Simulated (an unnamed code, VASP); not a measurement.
## As in two plane-wave programs

Aim: how closely do two programs agree when they are given the same cell, functional and k mesh? The cell is taken from a series of runs on this material, whose earlier steps may have relaxed or scaled it; both programs get it as it stands.

Method: plane waves, with VASP 6.6.1 beside it; single point at PBEsol, in the unnamed code.

### 1. Set-up

It takes space group Fmmm (No. 69, orthorhombic). The conventional cell has a = 5.377 Å, b = 5.377 Å, c = 10.754 Å, α = 90.00°, β = 90.00°, γ = 90.00°. Nearest to As lie 5 As at 2.41 to 2.70 Å.

Structure file:

```
As
1.0
     0.00000   -2.68858   -2.68858
     0.00000   -2.68858    2.68858
    -5.37716   -2.68858    0.00000
As
4
Direct
  0.34896 0.90104 0.25000
  0.90104 0.34896 0.25000
  0.15104 0.59896 0.75000
  0.59896 0.15104 0.75000
```

### 2. VASP: single point, PBEsol

With cell and atoms fixed, the geometry can't cause a difference; cores, projectors, grids and the points listed under the comparison can.

Lines of VASP's logs that name or quote its potential files are left out.

Contents of INCAR:

```
SYSTEM = As
PREC = Accurate
ENCUT = 500
EDIFF = 1E-06
NELM = 120
ISMEAR = 1
SIGMA = 0.15
LREAL = .FALSE.
ALGO = Normal
GGA = PS
NBANDS = 16
LORBIT = 11
LWAVE = .FALSE.
LCHARG = .FALSE.
ISIF = 2
LASPH = .TRUE.
GGA_COMPAT = .FALSE.
KPAR = 2
```

Contents of POSCAR:

```
As
1.0
    0.0000000000     -2.6885784294     -2.6885784294
    0.0000000000     -2.6885784294      2.6885784294
   -5.3771568589     -2.6885784294      0.0000000000
As
4
Direct
    0.3489639360      0.9010360640      0.2500000000
    0.9010360640      0.3489639360      0.2500000000
    0.1510360640      0.5989639360      0.7500000000
    0.5989639360      0.1510360640      0.7500000000
```

Contents of KPOINTS:

```
Automatic mesh
0
Gamma
10 10 10
0 0 0
```

PAW data sets: As (PBE family, release 64).

The run is started by

```bash
$ mpirun -np 2 vasp_std
```

Numbers of over 12 decimals in the logs are rounded to 6 here.

Log:

```text
[banner, memory and clock lines left out]
running    2 mpi-ranks, on    1 nodes
 distrk:  each k-point on    1 cores,    2 groups
 distr:  one band on    1 cores,    1 groups

 POSCAR found type information on POSCAR As
 POSCAR found :  1 types and       4 ions
|                                                                             |
|               ----> ADVICE to this user running VASP <----                  |
|                                                                             |
|     You enforced a specific xc type in the INCAR file but a different       |
|     [... a line on the potential file left out ...]
|     I HOPE YOU KNOW WHAT YOU ARE DOING!                                     |
|                                                                             |

 LDA part: xc-table for (Slater+PW92), standard interpolation
 POSCAR, INCAR and KPOINTS ok, starting setup
 FFT: planning ... GRIDC
 FFT: planning ... GRID_SOFT
 FFT: planning ... GRID
 WAVECAR not read
 entering main loop
       N       E                     dE             d eps       ncg     rms          rms(c)
DAV:   1     0.698449199597E+02    0.69845E+02   -0.81467E+03  5472   0.103E+03
DAV:   2    -0.158804157794E+02   -0.85725E+02   -0.83136E+02  7608   0.160E+02
DAV:   3    -0.200918711426E+02   -0.42115E+01   -0.41638E+01  6984   0.381E+01
DAV:   4    -0.201185957727E+02   -0.26725E-01   -0.26572E-01  6800   0.337E+00
DAV:   5    -0.201187426318E+02   -0.14686E-03   -0.14683E-03  6888   0.243E-01    0.493E+00
DAV:   6    -0.200920196625E+02    0.26723E-01   -0.51988E-03  6480   0.467E-01    0.294E+00
DAV:   7    -0.200767483878E+02    0.15271E-01   -0.11893E-02  6392   0.722E-01    0.892E-02
DAV:   8    -0.200768311127E+02   -0.82725E-04   -0.35506E-04  7120   0.120E-01    0.328E-02
DAV:   9    -0.200768512030E+02   -0.20090E-04   -0.31415E-05  6920   0.376E-02    0.104E-02
DAV:  10    -0.200768511180E+02    0.85072E-07   -0.19919E-06  6368   0.936E-03
   1 F= -.20076851E+02 E0= -.20077425E+02  d E =0.172280E-02
```

OUTCAR, selected parts (step 2):

```text
ion  position               nearest neighbor table
   1  0.349  0.901  0.250-   2 2.41   4 2.69   2 2.70   2 2.70   3 2.70
   2  0.901  0.349  0.250-   1 2.41   3 2.69   1 2.70   1 2.70   4 2.70
   3  0.151  0.599  0.750-   4 2.41   2 2.69   4 2.70   4 2.70   1 2.70
   4  0.599  0.151  0.750-   3 2.41   1 2.69   3 2.70   3 2.70   2 2.70

  LATTYP: Found a body centered tetragonal cell.
 ALAT       =     3.8022240784
 C/A-ratio  =     2.8284271248

 Subroutine GETGRP returns: Found  8 space group operations
 (whereof  4 operations were pure point group operations)

The static configuration has the point symmetry C_2v.
 The point group associated with its full space group is D_2h.

 Found    171 irreducible k-points:

   k-points           NKPTS =    171   k-points in BZ     NKDIM =    171   number of bands    NBANDS=     16

   dimension x,y,z NGX =    28 NGY =   28 NGZ =   48
   dimension x,y,z NGXF=    56 NGYF=   56 NGZF=   96

   ENCUT  =  500.0 eV  36.75 Ry    6.06 a.u.   6.93  6.93 10.96*2*pi/ulx,y,z

   NELECT =      20.0000    total number of electrons

 k-points in reciprocal lattice and weights: Automatic mesh
   0.00000000  0.00000000  0.00000000       0.001
   0.10000000  0.00000000 -0.00000000       0.008
   0.20000000  0.00000000 -0.00000000       0.008
   0.30000000  0.00000000  0.00000000       0.008
   0.40000000  0.00000000  0.00000000       0.008
   0.50000000  0.00000000 -0.00000000       0.004
   0.10000000  0.10000000 -0.00000000       0.004
   0.10000000 -0.10000000 -0.10000000       0.004
   0.20000000  0.10000000  0.00000000       0.008
[...]
-0.10000000  0.10000000  0.50000000       0.002
   0.00000000  0.00000000  0.50000000       0.001

 average (electrostatic) potential at core
       1 -48.8039       2 -48.8039       3 -48.8039       4 -48.8039

 E-fermi :   6.1422

 k-point     1 :       0.0000    0.0000    0.0000
  band No.  band energies     occupation
    ...
      5      -1.1600      2.00000
      6       2.4146      2.00000
      7       2.5628      2.00000
      8       2.8086      2.00000
      9       2.8226      2.00000
     10       8.2401     -0.00000
     11       8.7467     -0.00000
     12       9.1935      0.00000
     13       9.2659      0.00000
     14       9.8975      0.00000
    ...

 k-point     2 :       0.1000    0.0000   -0.0000
  band No.  band energies     occupation
    ...
      5      -0.9805      2.00000
      6       2.4602      2.00000
      7       2.8098      2.00000
      8       2.8515      2.00000
      9       3.1876      2.00000
     10       8.2766     -0.00000
     11       8.3542     -0.00000
     12       9.1189     -0.00000
     13       9.6040      0.00000
     14       9.8894      0.00000
    ...

 k-point     3 :       0.2000    0.0000   -0.0000
  band No.  band energies     occupation
    ...
      5      -0.5166      2.00000
      6       2.6428      2.00000
      7       3.1186      2.00000
      8       3.3635      2.00000
      9       3.8613      2.00000
     10       7.0340     -0.00000
     11       8.0502     -0.00000
     12       8.6837     -0.00000
     13       9.4716      0.00000
     14       9.7157      0.00000
    ...

  Total        1.8003629      0.3682050      4.1017238      0.0000000      0.0000000      0.0000000
  in kB       37.1058604      7.5887835     84.5373973      0.0000000      0.0000000      0.0000000
  external PRESSURE =      43.0773471 kB  Pullay stress =       0.0000000 kB

  energy-cutoff  :      500.00
  volume of cell :       77.74
      direct lattice vectors                 reciprocal lattice vectors
     0.000000000 -2.688578429 -2.688578429     0.092985943 -0.185971886 -0.185971886
     0.000000000 -2.688578429  2.688578429     0.092985943 -0.185971886  0.185971886
    -5.377156859 -2.688578429  0.000000000    -0.185971886  0.000000000  0.000000000

 POSITION                                       TOTAL-FORCE (eV/Angst)
 -----------------------------------------------------------------------------------
     -1.34429     -4.03287      1.48429        -0.196067      0.000000     -0.572040
     -1.34429     -4.03287     -1.48429        -0.196067      0.000000      0.572040
     -4.03287     -4.03287      1.20429         0.196067      0.000000      0.572040
     -4.03287     -4.03287     -1.20429         0.196067     -0.000000     -0.572040
 -----------------------------------------------------------------------------------
    total drift:                                0.000000     -0.000000      0.000000

  FREE ENERGIE OF THE ION-ELECTRON SYSTEM (eV)
  ---------------------------------------------------
  free  energy   TOTEN  =       -20.0768511180 eV

  energy  without entropy=      -20.0785739184  energy(sigma->0) =      -20.07742538

 total charge
# of ion       s       p       d       tot
------------------------------------------
    1        1.298   1.364   0.061   2.723
    2        1.298   1.364   0.061   2.723
    3        1.298   1.364   0.061   2.723
    4        1.298   1.364   0.061   2.723
--------------------------------------------------
tot          5.193   5.455   0.244  10.892

[... 3 further parts left out ...]
```

The PAW data sets were made with PBE, which is usual practice but a small mismatch for other functionals.

### 3. The unnamed code: single point, PBEsol

The unnamed code runs on its default PAW (the set named soft_2) files.

The same cell, functional, mesh and smearing now go to the unnamed code, which takes its cutoff from its data sets.

Contents of input.yaml:

```yaml
crystal:
  lattice:
    - [0.0, -2.6885784294, -2.6885784294]
    - [0.0, -2.6885784294, 2.6885784294]
    - [-5.3771568589, -2.6885784294, 0.0]
  atoms:
    - { symbol: As, position: [0.348963936, 0.901036064, 0.25] }
    - { symbol: As, position: [0.901036064, 0.348963936, 0.25] }
    - { symbol: As, position: [0.151036064, 0.598963936, 0.75] }
    - { symbol: As, position: [0.598963936, 0.151036064, 0.75] }
kpoints:
  mp_grid: { grid: [10, 10, 10] }
hamiltonian:
  xc: pbesol
scf:
  occupations: { method: methfessel_paxton, width: 0.15 }
output:
  forces: true
  stress: true
  eigenvalues: true
```

The run is started by

```bash
$ dft run input.yaml --threads 4 --pin off --max-ram 7168MiB --backend cpu --events-out ev --progress --plain --runs-dir out
```

Log:

```text
Engine: dft, aarch64-unknown-linux-gnu
Pseudopotentials: kind: paw
Pseudopotential: As, paw, valence charge 15, recommended cutoff 420 eV (normal), As.paw
Functional definition: PBEsol
  exchange = pbesol_x
  correlation = pbesol_c
Crystal: 4 atoms, lattice volume = 77.737 Å³
Basis set: ecut = 420 eV, 1517 PW (Γ), exchange–correlation on 54×54×90 points (8 copies of the dense FFT grid, shifted against one another)
Bands: 36, of which v1, the nominal top of the filled ones, is band 30 counted from 1 (29 counted from 0)
Symmetry: 8 space group operations
Space group: Fmmm (ITA 69), of the structure as read, at distance tolerance 4.3e-5 Å
k-points: 171 of 1000
Non-local potential: As, projectors of the file, l = 0: 2, l = 1: 2, l = 2: 3, l = 3: 1
PAW form: soft (Blöchl's): semilocal exchange-correlation on the pseudo side does not see the compensation charge
PAW frozen core: As, regenerated for the run's functional, and the local potential with it (the file was generated under x = pbe(κ = 0.804, μ = 0.219515), c = pbe(β = 0.066725))
PAW one-centre angular grid: As, 590 points (default); XC on 64 Gauss nodes
Initial density: superposition of atomic densities (neutral atoms: chi_scale 0, normalization atom), corrected by the library's trained network
Initial wavefunctions: pseudopotential atomic-orbital guess
Functional: x = pbesol(κ = 0.804, μ = 0.123457), c = pbesol(β = 0.046)
SCF iter   1: F=—  HF=-19251.741862 eV  |F-HF|=—  |Δ(HF+E_count)|=         —  Δρ=1.88e-3  dr2=3.31e-3  ethr=1.77e-3  ⟨swp⟩=5.4  Hψ=22858  notcnv=0
preconditioner: auto → Kerker (q_TF=auto, 2.613 Å⁻¹)  [metal: Δε(μ)=0.025 eV  Ē_g=9.722 eV  σ=0.150 eV  W_gap=0.14  n_scr=32 (ndim 8)  ℏωp=18.8 eV  f_vac=0.002  D(μ)=0.83/eV (n_scr^D=2)]
SCF iter   2: F=—  HF=-19251.739908 eV  |F-HF|=—  |Δ(HF+E_count)|=   1.95e-3  S|Δr|=    0.00e0  Δρ=1.15e-3  dr2=1.56e-3  ethr=5.51e-6  ⟨swp⟩=2.0  Hψ=10989  notcnv=0
SCF iter   3: F=—  HF=-19251.739784 eV  |F-HF|=—  |Δ(HF+E_count)|=   1.24e-4  S|Δr|=    0.00e0  Δρ=5.43e-4  dr2=5.12e-4  ethr=2.59e-6  ⟨swp⟩=1.7  Hψ=6173  notcnv=0
SCF iter   4: F=—  HF=-19251.739693 eV  |F-HF|=—  |Δ(HF+E_count)|=   9.13e-5  S|Δr|=    0.00e0  Δρ=1.50e-4  dr2=3.14e-5  ethr=8.54e-7  ⟨swp⟩=2.0  Hψ=7074  notcnv=0
SCF iter   5: F=—  HF=-19251.739692 eV  |F-HF|=—  |Δ(HF+E_count)|=   8.48e-7  S|Δr|=    0.00e0  Δρ=3.12e-5  dr2=1.41e-6  ethr=5.23e-8  ⟨swp⟩=2.0  Hψ=7263  notcnv=0
SCF iter   6: F=—  HF=-19251.739692 eV  |F-HF|=—  |Δ(HF+E_count)|=   1.50e-7  S|Δr|=    0.00e0  Δρ=9.41e-6  dr2=1.08e-7  ethr=2.35e-9  ⟨swp⟩=2.0  Hψ=7123  notcnv=0
SCF iter   7: F=-19251.739692 eV  HF=-19251.739692 eV  |F-HF|=1.06e-10  |Δ(HF+E_count)|=   2.90e-8  S|Δr|=    0.00e0  Δρ=2.86e-6  dr2=8.03e-9  ethr=1.67e-10  ⟨swp⟩=6.8  Hψ=22028  notcnv=0
SCF 1 converged in 7 iterations: F = -19251.739692 eV  dr2 = 8.03e-9
  greatest PAW one-centre occupation: 0.999 electrons in one spin orbital (limit 2), on the As atom at site 2 (counted from 0), in its partial waves of l = 2
SCF converged after 7 iterations
Stability not checked: this state was not tested for a lower state beside it, because cold or Methfessel-Paxton smearing, or corrected tetrahedra, fill the levels in a way that the test cannot read (fill_not_monotonic; see scf.lower_state_search)
Free energy (F): -19251.739692 eV
Harris-Foulkes:  -19251.739692 eV  (|F-HF|=1.06e-10)
Internal energy: -19251.741362 eV  (E = F + TS)
E sigma→0 (E₀):  -19251.740109 eV
Entropy (-TS):   0.001669 eV (0.417 meV/atom)
Fermi energy:    11.988049 eV
--- Per-component energies (eV) ---
  E_band       = -851.693704
  E_kinetic    = 414.180385
  E_local      = -6215.923754  (includes V_loc(G=0)·N_el)
  E_nonlocal   = -2673.026846
  E_hartree    = 3507.850707
  E_xc         = -316.892500
  E_vxc        = -319.628633  (∫ρ·V_xc dr)
  E_paw        = -7170.304543  (= ΣΔE_a)
  E_vpaw       = 927.006578  (= ΣTr[D̂ρ^β])
  E_aug_tail   = 0.000028  (compensation charges beyond the density's cutoff)
  E_ewald      = -6801.490553
  E_core_change = 3.865715  (= ΣΔE_core)
  E_smearing   = 0.001669  (= −TS)
  E_closure    = 0.000000  (closes the sum)
  Σ components = -19251.739692   (vs F -19251.739692, Δ=0.00e0)
--- Forces (eV/Å), atoms counted from 1 ---
  atom   1  As    -0.19317783     0.00000000    -0.51009836
  atom   2  As    -0.19317783     0.00000000     0.51009836
  atom   3  As     0.19317783     0.00000000     0.51009836
  atom   4  As     0.19317783     0.00000000    -0.51009836
  max |Σ_I F_I| component: 0.00e0 eV/Å
--- Stress (GPa, compression-positive) ---
        3.345331       0.000000       0.000000
        0.000000       0.401144       0.000000
        0.000000       0.000000       7.752898
  P = ⅓ Tr σ = 3.8331 GPa (38.331 kbar)
--- Band table (eV; the first three rows and the last of 171) ---
  k-point 0: bands = [... 26 lower, 8.4178, 8.6617, 8.6751, 14.1070, 14.6172, 15.0299, 15.1026, 15.7458, ... 2 higher]
  k-point 1: bands = [... 26 lower, 8.3237, 8.7296, 9.0556, 13.7178, 13.9669, 14.7892, 15.1034, 16.4587, ... 2 higher]
  k-point 2: bands = [... 26 lower, 8.0410, 9.1118, 9.4547, 12.4675, 13.7505, 13.7604, 15.0940, 16.5866, ... 2 higher]
  k-point 170: bands = [... 26 lower, 6.4959, 7.4970, 7.5018, 12.2959, 12.3379, 14.2089, 16.8520, 18.1694, ... 2 higher]
```

Run time: 5.3 s. Hardware: 4 threads of Arm Neoverse V1, shared host; peak memory 0.6 GiB.

The column dr2 measures how far the density is from self-consistency, as an energy; F and HF (Harris–Foulkes) agree once it is small.

The run ends at a pressure of 3.83 GPa, with forces up to 0.55 eV/Å.

### 4. Comparison

Known differences besides the PAW data sets themselves: the data sets differ in valence electrons: 60 a cell in the unnamed code, 20 in VASP; the data sets hold 60 valence electrons in the unnamed code (default PAW (the set named soft_2) files) and 20 in VASP; the cutoff is 420 eV in the unnamed code and 500 eV in VASP; the unnamed code makes its cores anew for this functional, VASP keeps those of its PBE data sets. Total energies have different zeros and are not compared.

Both answers:

```csv
quantity,unnamed code,VASP,difference
pressure (GPa),3.83,4.31,-0.47
```

Forces (eV/Å; atoms numbered as in POSCAR):

```csv
atom,"unnamed code x, y, z","VASP x, y, z"
As1,"-0.193, 0.000, -0.510","-0.196, 0.000, -0.572"
As2,"-0.193, 0.000, 0.510","-0.196, 0.000, 0.572"
As3,"0.193, 0.000, 0.510","0.196, 0.000, 0.572"
As4,"0.193, 0.000, -0.510","0.196, 0.000, -0.572"
```

The forces differ by 36 meV/Å r.m.s., which is 10.3 % of the r.m.s. force of 0.35 eV/Å (both taken over all components).

### 5. Looking for the cause

The difference is large enough to ask for its cause, so further runs change the set-up of one program at a time, as the table lists.

```csv
run,r.m.s. force difference (% of the r.m.s. force)
as above,10
VASP with the data sets As_d and a cutoff of 600 eV,0.41
```

### 6. VASP: single point, PBEsol

With cell and atoms fixed, the geometry can't cause a difference; cores, projectors, grids and the points listed under the comparison can.

INCAR is that of step 2.

Contents of POSCAR:

```
As
1.0
    0.0000000000     -2.6885784294     -2.6885784294
    0.0000000000     -2.6885784294      2.6885784294
   -5.3771568589     -2.6885784294      0.0000000000
As
4
Direct
    0.3644798415      0.8750000000      0.2500000000
    0.8855201585      0.3750000000      0.2500000000
    0.1250000000      0.6250000000      0.7500000000
    0.6250000000      0.1250000000      0.7500000000
```

KPOINTS is that of step 2.

The run is started by

```bash
$ mpirun -np 2 vasp_std
```

Log:

```text
[banner, memory and clock lines left out]
running    2 mpi-ranks, on    1 nodes
[...]
[... a notice as in an earlier step ...]

 LDA part: xc-table for (Slater+PW92), standard interpolation
 POSCAR, INCAR and KPOINTS ok, starting setup
[...]
entering main loop
       N       E                     dE             d eps       ncg     rms          rms(c)
DAV:   1     0.691812489209E+02    0.69181E+02   -0.80931E+03  5472   0.103E+03
DAV:   2    -0.160209362931E+02   -0.85202E+02   -0.82518E+02  7688   0.159E+02
DAV:   3    -0.201311506670E+02   -0.41102E+01   -0.40784E+01  6800   0.376E+01
DAV:   4    -0.201566144567E+02   -0.25464E-01   -0.25433E-01  6848   0.330E+00
[...]
DAV:   8    -0.201412366306E+02   -0.71013E-04   -0.94244E-05  7144   0.680E-02    0.135E-02
DAV:   9    -0.201412404258E+02   -0.37952E-05   -0.39782E-06  6832   0.144E-02    0.274E-03
DAV:  10    -0.201412404890E+02   -0.63226E-07   -0.37073E-07  4712   0.389E-03
   1 F= -.20141240E+02 E0= -.20141016E+02  d E =-.674665E-03
```

Hardware: 2 MPI ranks of Intel Xeon 6975P-C (Granite Rapids), shared host.

From OUTCAR (step 6):

```text
  Total        0.3490201      0.2759713      0.2759713      0.0000000      0.0316007     -0.0000000
  in kB        7.1933779      5.6878269      5.6878269      0.0000000      0.6512966     -0.0000000
  external PRESSURE =       6.1896772 kB  Pullay stress =       0.0000000 kB

 POSITION                                       TOTAL-FORCE (eV/Angst)
 -----------------------------------------------------------------------------------
     -1.34429     -4.00458      1.37257        -0.000000     -0.004631     -0.004631
     -1.34429     -4.06115     -1.37257         0.000000      0.004631      0.004631
     -4.03287     -4.03287      1.34429        -0.000000      0.000000     -0.000000
     -4.03287     -4.03287     -1.34429        -0.000000     -0.000000     -0.000000
 -----------------------------------------------------------------------------------
    total drift:                                0.000000     -0.000000     -0.000000

  FREE ENERGIE OF THE ION-ELECTRON SYSTEM (eV)
  ---------------------------------------------------
  free  energy   TOTEN  =       -20.1412404890 eV

  energy  without entropy=      -20.1405658236  energy(sigma->0) =      -20.14101560

[... 2 parts as in an earlier step ...]

[... 1 further part left out ...]
[key lines of the parts left out:]
E-fermi :   6.0711
```

The run ends at a pressure of 0.62 GPa, with forces up to 0.0065 eV/Å.

### 7. The unnamed code: single point, PBEsol

The same cell, functional, mesh and smearing now go to the unnamed code, which takes its cutoff from its data sets.

The cell is taken from a series of runs on this material, whose earlier steps may have relaxed or scaled it; both programs get it as it stands.

input.yaml, the sections that differ from step 3:

```yaml
crystal:
  lattice:
    - [0.0, -2.6885784294, -2.6885784294]
    - [0.0, -2.6885784294, 2.6885784294]
    - [-5.3771568589, -2.6885784294, 0.0]
  atoms:
    - { symbol: As, position: [0.3644798415, 0.875, 0.25] }
    - { symbol: As, position: [0.8855201585, 0.375, 0.25] }
    - { symbol: As, position: [0.125, 0.625, 0.75] }
    - { symbol: As, position: [0.625, 0.125, 0.75] }
# kpoints, hamiltonian, scf, output: as in step 3
```

The run is started by

```bash
$ dft run input.yaml --threads 4 --pin off --max-ram 7168MiB --backend cpu --events-out ev --progress --plain --runs-dir out
```

Log:

```text
[...]
Crystal: 4 atoms, lattice volume = 77.737 Å³
Basis set: ecut = 420 eV, 1517 PW (Γ), exchange–correlation on 54×54×90 points (8 copies of the dense FFT grid, shifted against one another)
Bands: 36, of which v1, the nominal top of the filled ones, is band 30 counted from 1 (29 counted from 0)
Symmetry: 8 space group operations
[...]
k-points: 171 of 1000
[...]
k-point 0: bands = [... 26 lower, 8.5068, 8.5074, 8.5221, 14.9619, 14.9657, 15.2251, 15.3752, 16.0477, ... 2 higher]
  k-point 1: bands = [... 26 lower, 8.1714, 8.8792, 8.9002, 13.6082, 14.8979, 15.3660, 15.7452, 16.1080, ... 2 higher]
  k-point 2: bands = [... 26 lower, 7.8898, 9.2747, 9.2968, 12.3517, 13.9602, 14.5824, 16.1101, 16.2318, ... 2 higher]
  k-point 170: bands = [... 26 lower, 6.6729, 7.0802, 8.5606, 9.6048, 14.9105, 15.2482, 15.8902, 16.6420, ... 2 higher]
[key lines of the parts left out:]
SCF converged after 6 iterations
Free energy (F): -19251.788838 eV
Fermi energy:    11.921315 eV
P = ⅓ Tr σ = 0.2827 GPa (2.827 kbar)
```

Elapsed: 5.7 s, on 4 threads of Arm Neoverse V1, shared host; peak memory 0.6 GiB.

The run ends at a pressure of 0.28 GPa, with forces up to 0.0069 eV/Å.

### 8. Differences

Both answers:

```csv
quantity,unnamed code,VASP,difference
pressure (GPa),0.28,0.62,-0.34
```

At this near-relaxed geometry the largest component of a force difference is 10 meV/Å.

(Continued in part 2 of 2.)

[Lines on the potential files, build, host, timing and source positions are cut from VASP's logs without a mark.]

[Logs are printed without paths, hosts, clocks, repeated set-up lines and the standing remarks that a program may print on its own settings, such as how far it seeks lower states.]

[Hosts, paths, dates, database ids (printed as entryN), source tags and the programs' standing remarks are cut or masked in the printed files.]
